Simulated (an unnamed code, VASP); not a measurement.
# SnAs in two plane-wave programs

One calculation is typed for both programs; each brings its own data sets and cutoff. How far apart do they land? The cell comes out of the VASP series on this material, whose earlier steps may have relaxed, scaled or displaced it; both programs get it as it stands.

Calculated with the unnamed code; plane waves, with VASP 6.6.1 beside it; relaxation of cell and atoms at PBE.

## 1. The starting structure

It takes space group Fm-3m (No. 225, cubic). Conventional cell: a = 5.800 Å, b = 5.800 Å, c = 5.800 Å, α = 90.00°, β = 90.00°, γ = 90.00°. Nearest to Sn lie 6 As at 2.90 Å. Nearest to As lie 6 Sn at 2.90 Å. Farther neighbours are not listed.

## 2. The unnamed code: relaxation of cell and atoms, PBE

The unnamed code runs on its default PAW (the set named soft_2) files.

The relaxed volume is the usual yardstick between codes: its relative difference is about their pressure difference at one cell divided by the bulk modulus.

Contents of input.yaml:

```yaml
crystal:
  lattice:
    - [0.0, 2.899882562, 2.899882562]
    - [2.899882562, 0.0, 2.899882562]
    - [2.899882562, 2.899882562, 0.0]
  atoms:
    - { symbol: Sn, position: [0.0, 0.0, 0.0] }
    - { symbol: As, position: [0.5, 0.5, 0.5] }
hamiltonian:
  xc: pbe
  pseudopotentials: { kind: paw }
kpoints:
  mp_grid: { grid: [6, 6, 6] }
scf:
  occupations: { method: gaussian, width: 0.03 }
relax:
  f_tol: 0.01
  max_steps: 60
  cell: { stress_tol: 0.05 }
output:
  forces: true
  stress: true
  write_density: true
  write_potential: true
  elf: true
  volumetric_format: npy
```

Started as:

```bash
dft run input.yaml --threads 4 --pin off --max-ram 9216MiB --backend cpu --events-out ev --progress --plain --runs-dir out
```

Numbers of over 12 decimals in the logs are rounded to 6 here.

The program printed:

```text
Engine: dft, aarch64-unknown-linux-gnu
Pseudopotentials: kind: paw
Pseudopotential: Sn, paw, valence charge 14, recommended cutoff 420 eV (normal), Sn.paw
Pseudopotential: As, paw, valence charge 15, recommended cutoff 420 eV (normal), As.paw
Functional definition: PBE
  parameter kappa = 0.804
  parameter beta = 0.066725
  exchange = pbe_x(kappa = kappa, mu = beta*pi^2/3)
  correlation = pbe_c(beta = beta)
Crystal: 2 atoms, lattice volume = 48.772 Å³
Basis set: ecut = 420 eV, 941 PW (Γ), exchange–correlation on 60×60×60 points (8 copies of the dense FFT grid, shifted against one another)
Bands: 19, of which v1, the nominal top of the filled ones, is band 15 counted from 1 (14 counted from 0)
Symmetry: 48 space group operations
Space group: Fm-3m (ITA 225), of the structure as read, at distance tolerance 3.7e-5 Å
k-points: 16 of 216
Non-local potential: Sn, projectors of the file, l = 0: 2, l = 1: 2, l = 2: 2, l = 3: 2
Non-local potential: As, projectors of the file, l = 0: 2, l = 1: 2, l = 2: 3, l = 3: 1
PAW form: soft (Blöchl's): semilocal exchange-correlation on the pseudo side does not see the compensation charge
PAW one-centre angular grid: Sn, 590 points (default); XC on 64 Gauss nodes
PAW one-centre angular grid: As, 590 points (default); XC on 64 Gauss nodes
Initial density: superposition of atomic densities (neutral atoms: chi_scale 0, normalization atom), corrected by the library's trained network
Initial wavefunctions: pseudopotential atomic-orbital guess
Functional: x = pbe(κ = 0.804, μ = 0.219515), c = pbe(β = 0.066725)
SCF iter   1: F=—  HF=-10880.422492 eV  |F-HF|=—  |Δ(HF+E_count)|=         —  Δρ=1.41e-3  dr2=1.55e-3  ethr=1.77e-3  ⟨swp⟩=6.2  Hψ=1484  notcnv=0
preconditioner: auto → none  [insulator: Δε(μ)=0.120 eV  Ē_g=18.231 eV  σ=0.030 eV  W_gap=0.92  n_scr=14 (ndim 8)  ℏωp=23.2 eV  f_vac=0.001  D(μ)=1.61/eV (n_scr^D=14)  ε∞_Penn≈2.6]
SCF iter   2: F=—  HF=-10880.421031 eV  |F-HF|=—  |Δ(HF+E_count)|=   1.46e-3  Δρ=3.71e-4  dr2=1.01e-4  ethr=5.34e-6  ⟨swp⟩=2.4  Hψ=626  notcnv=0  defer=2
SCF iter   3: F=—  HF=-10880.421012 eV  |F-HF|=—  |Δ(HF+E_count)|=   1.82e-5  Δρ=1.94e-4  dr2=1.45e-5  ethr=3.49e-7  ⟨swp⟩=2.0  Hψ=449  notcnv=0  defer=2
SCF iter   4: F=—  HF=-10880.421022 eV  |F-HF|=—  |Δ(HF+E_count)|=   1.00e-5  Δρ=6.23e-5  dr2=1.06e-6  ethr=5.01e-8  ⟨swp⟩=2.0  Hψ=369  notcnv=0  defer=2
iter 5 did not close the SCF: its close was put off for the readings that it lacked (scf_convergence_deferred on its scf_iter line)
SCF iter   5: F=-10880.421024 eV  HF=-10880.421024 eV  |F-HF|=5.99e-8  |Δ(HF+E_count)|=   1.50e-6  Δρ=1.41e-5  dr2=8.26e-8  ethr=3.66e-9  ⟨swp⟩=2.0  Hψ=529  notcnv=0  defer=2
SCF iter   6: F=-10880.421024 eV  HF=-10880.421024 eV  |F-HF|=4.81e-9  |Δ(HF+E_count)|=   1.14e-7  Δρ=3.11e-6  dr2=2.49e-9  ethr=2.85e-10  ⟨swp⟩=5.7  Hψ=1680  notcnv=0
SCF 1 converged in 6 iterations: F = -10880.421024 eV  dr2 = 2.49e-9
  greatest PAW one-centre occupation: 0.999 electrons in one spin orbital (limit 2), on the As atom at site 1 (counted from 0), in its partial waves of l = 2
relax step   1: F+E_penalty+E_count = -10880.42102411 eV  Δ(F+E_penalty+E_count) = +0.000e0 eV  max|allowed force component| = 2.261e-29 eV/Å  Δτ_max = 0.0000 Å  P = -0.072 GPa  Ω = 48.772 Å³  (6 SCF iters, dr2 threshold 1.00e-7 eV, accepted)
[...]
relax step   2: F+E_penalty+E_count = -10880.42105015 eV  Δ(F+E_penalty+E_count) = -2.603e-5 eV  max|allowed force component| = 1.348e-30 eV/Å  Δτ_max = 0.0000 Å  P = +0.051 GPa  Ω = 48.678 Å³  energy of the carried Pulay correction = +1.976e-5 eV  (4 SCF iters, dr2 threshold 1.29e-8 eV, accepted)
[...]
relax step   3: F+E_penalty+E_count = -10880.42104812 eV  Δ(F+E_penalty+E_count) = +2.024e-6 eV  max|allowed force component| = 1.315e-30 eV/Å  Δτ_max = 0.0000 Å  P = -0.000 GPa  Ω = 48.717 Å³  energy of the carried Pulay correction = +1.159e-5 eV  (4 SCF iters, dr2 threshold 6.46e-9 eV, accepted)
[...]
relax step   4: F+E_penalty+E_count = -10880.42101524 eV  Δ(F+E_penalty+E_count) = +3.289e-5 eV  max|allowed force component| = 9.532e-31 eV/Å  Δτ_max = 0.0000 Å  P = +0.000 GPa  Ω = 48.717 Å³  stress off target by 2.10e-4 GPa  SCF on the basis re-selected at this cell (its energy is not comparable with the rows above)  (4 SCF iters)
basis re-selected at this cell: Δ(F+E_penalty+E_count) = +3.289e-5 eV, ΔP = +0.000 GPa vs the last step (what re-selecting the basis moved, of the pressure what is left beyond the Pulay correction that the steps carried, after the strain that the cell walked since its last selection, with what the two solves' SCF thresholds leave and, on support functions, any second-order correction that the steps lacked; it is no m [...]
SCF converged after 4 iterations
Free energy (F): -10880.421015 eV
Harris-Foulkes:  -10880.421015 eV  (|F-HF|=3.64e-12)
Internal energy: -10880.420293 eV  (E = F + TS)
E sigma→0 (E₀):  -10880.420654 eV
Entropy (-TS):   -0.000723 eV (-0.361 meV/atom)
Fermi energy:    10.228201 eV
--- Per-component energies (eV) ---
  E_band       = -313.634334
  E_kinetic    = 288.851425
  E_local      = -2534.237792  (includes V_loc(G=0)·N_el)
  E_nonlocal   = -702.933316
  E_hartree    = 1466.408903
  E_xc         = -461.588511
  E_vxc        = -175.055867  (∫ρ·V_xc dr)
  E_paw        = -5971.446851  (= ΣΔE_a)
  E_vpaw       = -123.076698  (= ΣTr[D̂ρ^β])
  E_aug_tail   = 0.000008  (compensation charges beyond the density's cutoff)
  E_ewald      = -2965.474159
  E_smearing   = -0.000723  (= −TS)
  E_closure    = 0.000000  (closes the sum)
  Σ components = -10880.421015   (vs F -10880.421015, Δ=0.00e0)
--- Forces (eV/Å), atoms counted from 1 ---
  atom   1  Sn    -0.00000000     0.00000000     0.00000000
  atom   2  As     0.00000000     0.00000000     0.00000000
  max |Σ_I F_I| component: 8.22e-31 eV/Å
--- Stress (GPa, compression-positive) ---
        0.000210      -0.000000      -0.000000
       -0.000000       0.000210      -0.000000
       -0.000000      -0.000000       0.000210
  P = ⅓ Tr σ = 0.0002 GPa (0.002 kbar)
--- Band table (eV; the first three rows and the last of 16) ---
  k-point 0: bands = [... 11 lower, 7.5718, 9.4404, 9.4404, 9.4404, 15.8145, 15.8145, 15.8145, 16.5386]
  k-point 1: bands = [... 11 lower, 5.8371, 9.4841, 9.4841, 10.5703, 14.3714, 14.3714, 14.5099, 16.6031]
  k-point 2: bands = [... 11 lower, 3.5169, 9.6828, 9.6828, 11.2351, 12.6526, 12.6526, 13.2089, 17.9598]
  k-point 15: bands = [... 11 lower, 3.8094, 5.3765, 6.5107, 9.8046, 14.3088, 14.9589, 17.9175, 18.3047]
--- Relaxed structure (3 steps of the walk, 3 accepted, 1 SCFs on fresh bases) ---
  F+E_penalty+E_count = -10880.42101524 eV   max|allowed force component| = 9.532e-31 eV/Å   (the final SCF, on the basis selected at the relaxed cell)
  cell:  # Å, volume = 48.7169 Å³
    - [0, 2.898788, 2.898788]
    - [2.898788, 0, 2.898788]
    - [2.898788, 2.898788, 0]
  atoms:
    - { symbol: Sn, position: [0, 0, 0] }
    - { symbol: As, position: [0.5, 0.5, 0.5] }
```

The job ended after 1.6 s (4 threads of Arm Neoverse V2, shared host; peak memory 0.34 GiB; 4.1 s of CPU time).

## 3. VASP: relaxation of cell and atoms, PBE

The same cell, functional, mesh and smearing now go to VASP, with its own data sets and cutoff.

Lines of VASP's logs that name or quote its potential files are left out.

Contents of INCAR:

```
SYSTEM = SnAs
PREC = Accurate
ENCUT = 450
EDIFF = 1E-06
NELM = 100
ISMEAR = 0
SIGMA = 0.03
LREAL = .FALSE.
ALGO = Normal
GGA = PE
LORBIT = 11
LWAVE = .FALSE.
LCHARG = .FALSE.
KPAR = 2
IBRION = 2
NSW = 50
ISIF = 3
EDIFFG = -0.01
```

Contents of POSCAR:

```
SnAs
1.0
    0.0000000000      2.8998825620      2.8998825620
    2.8998825620      0.0000000000      2.8998825620
    2.8998825620      2.8998825620      0.0000000000
Sn As
1 1
Direct
    0.0000000000      0.0000000000      0.0000000000
    0.5000000000      0.5000000000      0.5000000000
```

Contents of KPOINTS:

```
Automatic mesh
0
Gamma
6 6 6
0 0 0
```

Potentials, in the order of the species: Sn_d and As (PBE family, release 64).

Started as:

```bash
mpirun -np 2 vasp_std
```

The program printed:

```text
[banner, memory and clock lines left out]
running    2 mpi-ranks, on    1 nodes
 distrk:  each k-point on    1 cores,    2 groups
 distr:  one band on    1 cores,    1 groups

 POSCAR found type information on POSCAR SnAs
 POSCAR found :  2 types and       2 ions
 LDA part: xc-table for (Slater+PW92), standard interpolation
 POSCAR, INCAR and KPOINTS ok, starting setup
 FFT: planning ... GRIDC
 FFT: planning ... GRID_SOFT
 FFT: planning ... GRID
 WAVECAR not read
 entering main loop
       N       E                     dE             d eps       ncg     rms          rms(c)
DAV:   1     0.112577249497E+03    0.11258E+03   -0.87603E+03   416   0.157E+03
DAV:   2     0.224346517871E-02   -0.11258E+03   -0.11013E+03   436   0.375E+02
DAV:   3    -0.849055703351E+01   -0.84928E+01   -0.83764E+01   531   0.950E+01
DAV:   4    -0.867941311174E+01   -0.18886E+00   -0.18880E+00   464   0.157E+01
DAV:   5    -0.868550834683E+01   -0.60952E-02   -0.60949E-02   601   0.266E+00    0.251E+00
DAV:   6    -0.859346666337E+01    0.92042E-01   -0.21407E-01   567   0.488E+00    0.147E+00
DAV:   7    -0.858999934515E+01    0.34673E-02   -0.54074E-02   545   0.180E+00    0.501E-01
DAV:   8    -0.859072330616E+01   -0.72396E-03   -0.47361E-03   506   0.835E-01    0.637E-02
DAV:   9    -0.859081832530E+01   -0.95019E-04   -0.41544E-04   537   0.273E-01    0.561E-02
DAV:  10    -0.859082060074E+01   -0.22754E-05   -0.29154E-05   486   0.468E-02    0.309E-02
DAV:  11    -0.859082071221E+01   -0.11147E-06   -0.15925E-05   514   0.413E-02    0.668E-03
DAV:  12    -0.859082013343E+01    0.57878E-06   -0.21390E-06   428   0.145E-02
   1 F= -.85908201E+01 E0= -.85904588E+01  d E =-.859082E+01
 curvature:   0.00 expect dE= 0.000E+00 dE for cont linesearch  0.000E+00
 trial: gam= 0.00000 g(F)=  0.225E-61 g(S)=  0.764E-05 ort = 0.000E+00 (trialstep = 0.100E+01)
 search vector abs. value=  0.764E-05
 reached required accuracy - stopping structural energy minimisation
```

OUTCAR, selected parts (step 3):

```text
ion  position               nearest neighbor table
   1  0.000  0.000  0.000-   2 2.90   2 2.90   2 2.90   2 2.90   2 2.90   2 2.90
   2  0.500  0.500  0.500-   1 2.90   1 2.90   1 2.90   1 2.90   1 2.90   1 2.90

  LATTYP: Found a face centered cubic cell.
 ALAT       =     5.7997651240

 Subroutine GETGRP returns: Found 48 space group operations
 (whereof 48 operations were pure point group operations)

The static configuration has the point symmetry O_h .

 Found     16 irreducible k-points:

   k-points           NKPTS =     16   k-points in BZ     NKDIM =     16   number of bands    NBANDS=     13

   dimension x,y,z NGX =    28 NGY =   28 NGZ =   28
   dimension x,y,z NGXF=    56 NGYF=   56 NGZF=   56

   ENCUT  =  450.0 eV  33.07 Ry    5.75 a.u.   7.09  7.09  7.09*2*pi/ulx,y,z

   NELECT =      19.0000    total number of electrons

 k-points in reciprocal lattice and weights: Automatic mesh
   0.00000000  0.00000000  0.00000000       0.005
   0.16666667  0.00000000  0.00000000       0.037
   0.33333333  0.00000000  0.00000000       0.037
   0.50000000  0.00000000  0.00000000       0.019
   0.16666667  0.16666667  0.00000000       0.028
   0.33333333  0.16666667  0.00000000       0.111
   0.50000000  0.16666667  0.00000000       0.111
  -0.33333333  0.16666667  0.00000000       0.111
  -0.16666667  0.16666667  0.00000000       0.056
[...]
-0.33333333  0.33333333  0.16666667       0.111
  -0.33333333  0.50000000  0.16666667       0.056

 average (electrostatic) potential at core
       1-100.5793       2 -48.0663

 E-fermi :   6.3328

 k-point     1 :       0.0000    0.0000    0.0000
  band No.  band energies     occupation
    ...
      6      -6.2816      2.00000
      7       3.6750      2.00000
      8       5.5481      2.00000
      9       5.5481      2.00000
     10       5.5481      2.00000
     11      11.9125      0.00000
     12      11.9125      0.00000
     13      11.9125      0.00000

 k-point     2 :       0.1667    0.0000    0.0000
  band No.  band energies     occupation
    ...
      5     -14.9360      2.00000
      6      -5.9676      2.00000
      7       1.9435      2.00000
      8       5.5918      2.00000
      9       5.5918      2.00000
     10       6.6748      0.00000
     11      10.4701      0.00000
     12      10.4701      0.00000
     13      10.6092      0.00000

 k-point     3 :       0.3333    0.0000    0.0000
  band No.  band energies     occupation
    ...
      5     -14.9261      2.00000
      6      -5.0996      2.00000
      7      -0.3751      2.00000
      8       5.7906      2.00000
      9       5.7906      2.00000
     10       7.3388      0.00000
     11       8.7536      0.00000
     12       8.7536      0.00000
     13       9.3085      0.00000

  Total       -0.0102736     -0.0102736     -0.0102736     -0.0000000     -0.0000000      0.0000000
  in kB       -0.3374922     -0.3374922     -0.3374922     -0.0000000     -0.0000000      0.0000000
  external PRESSURE =      -0.3374922 kB  Pullay stress =       0.0000000 kB

  energy-cutoff  :      450.00
  volume of cell :       48.77
      direct lattice vectors                 reciprocal lattice vectors
     0.000000000  2.899882562  2.899882562    -0.172420775  0.172420775  0.172420775
     2.899882562  0.000000000  2.899882562     0.172420775 -0.172420775  0.172420775
     2.899882562  2.899882562  0.000000000     0.172420775  0.172420775 -0.172420775

 POSITION                                       TOTAL-FORCE (eV/Angst)
 -----------------------------------------------------------------------------------
      0.00000      0.00000      0.00000         0.000000     -0.000000      0.000000
      2.89988      2.89988      2.89988        -0.000000      0.000000     -0.000000
 -----------------------------------------------------------------------------------
    total drift:                               -0.000000      0.000000      0.000000

  FREE ENERGIE OF THE ION-ELECTRON SYSTEM (eV)
  ---------------------------------------------------
  free  energy   TOTEN  =        -8.5908201334 eV

  energy  without entropy=       -8.5900973937  energy(sigma->0) =       -8.59045876

 reached required accuracy - stopping structural energy minimisation

 total charge
# of ion       s       p       d       tot
------------------------------------------
    1        1.235   0.904  10.006  12.145
    2        1.260   1.431   0.030   2.721
--------------------------------------------------
tot          2.495   2.335  10.037  14.866

[... 3 further parts left out ...]
```

CONTCAR:

```
SnAs
   1.00000000000000
     0.0000000000000000    2.8998825620000002    2.8998825620000002
     2.8998825620000002    0.0000000000000000    2.8998825620000002
     2.8998825620000002    2.8998825620000002    0.0000000000000000
  Sn              As
     1     1
Direct
     0.0000000000000000    0.0000000000000000    0.0000000000000000
     0.5000000000000000    0.5000000000000000    0.5000000000000000
```

The run keeps the 48 symmetry operations of its start, so it cannot find a distortion of lower symmetry.

## 4. Differences

Known differences besides the PAW data sets themselves: both relaxations stop at a tolerance, which leaves soft axes loose, and VASP keeps its plane-wave basis; the data sets hold 29 valence electrons in the unnamed code (default PAW (the set named soft_2) files) and 19 in VASP; the cutoff is 420 eV in the unnamed code and 450 eV in VASP; VASP leaves aspherical gradient terms in its spheres out (LASPH is not set), the unnamed code keeps them; the unnamed code adds a Pulay correction to the stress that steers its cell, VASP none. Total energies have different zeros and are not compared.

The two programs side by side:

```tsv
quantity	unnamed code	VASP	difference
volume (Å³)	48.72	48.77	-0.11 %
edge a after relaxation, in the typed setting (Å)	4.099	4.101	-0.04 %
```

The walks stopped with 0.00 GPa left in the unnamed code and -0.03 GPa in VASP; each walk ends within a tolerance, so the volume difference is uncertain by about these residues over the bulk modulus, most in soft cells.

## 5. Summary of results

- difference in volume (relaxation of cell and atoms, PBE): -0.11 %

In words: The difference in volume is -0.11 % (relaxation of cell and atoms, PBE), within the 1.2 % picked in this series as the mark of a large difference, as far as the stopping tolerances let one tell. Differences of this kind measure data sets and numerical settings, not the functional's error against experiment.

[Lines on the potential files, build, host, timing and source positions are cut from VASP's logs without a mark.]

[Logs are printed without paths, hosts, clocks, repeated set-up lines and the standing remarks that a program may print on its own settings, such as how far it seeks lower states.]

[Hosts, paths, dates, database ids (printed as entryN), source tags and the programs' standing remarks are cut or masked in the printed files.]
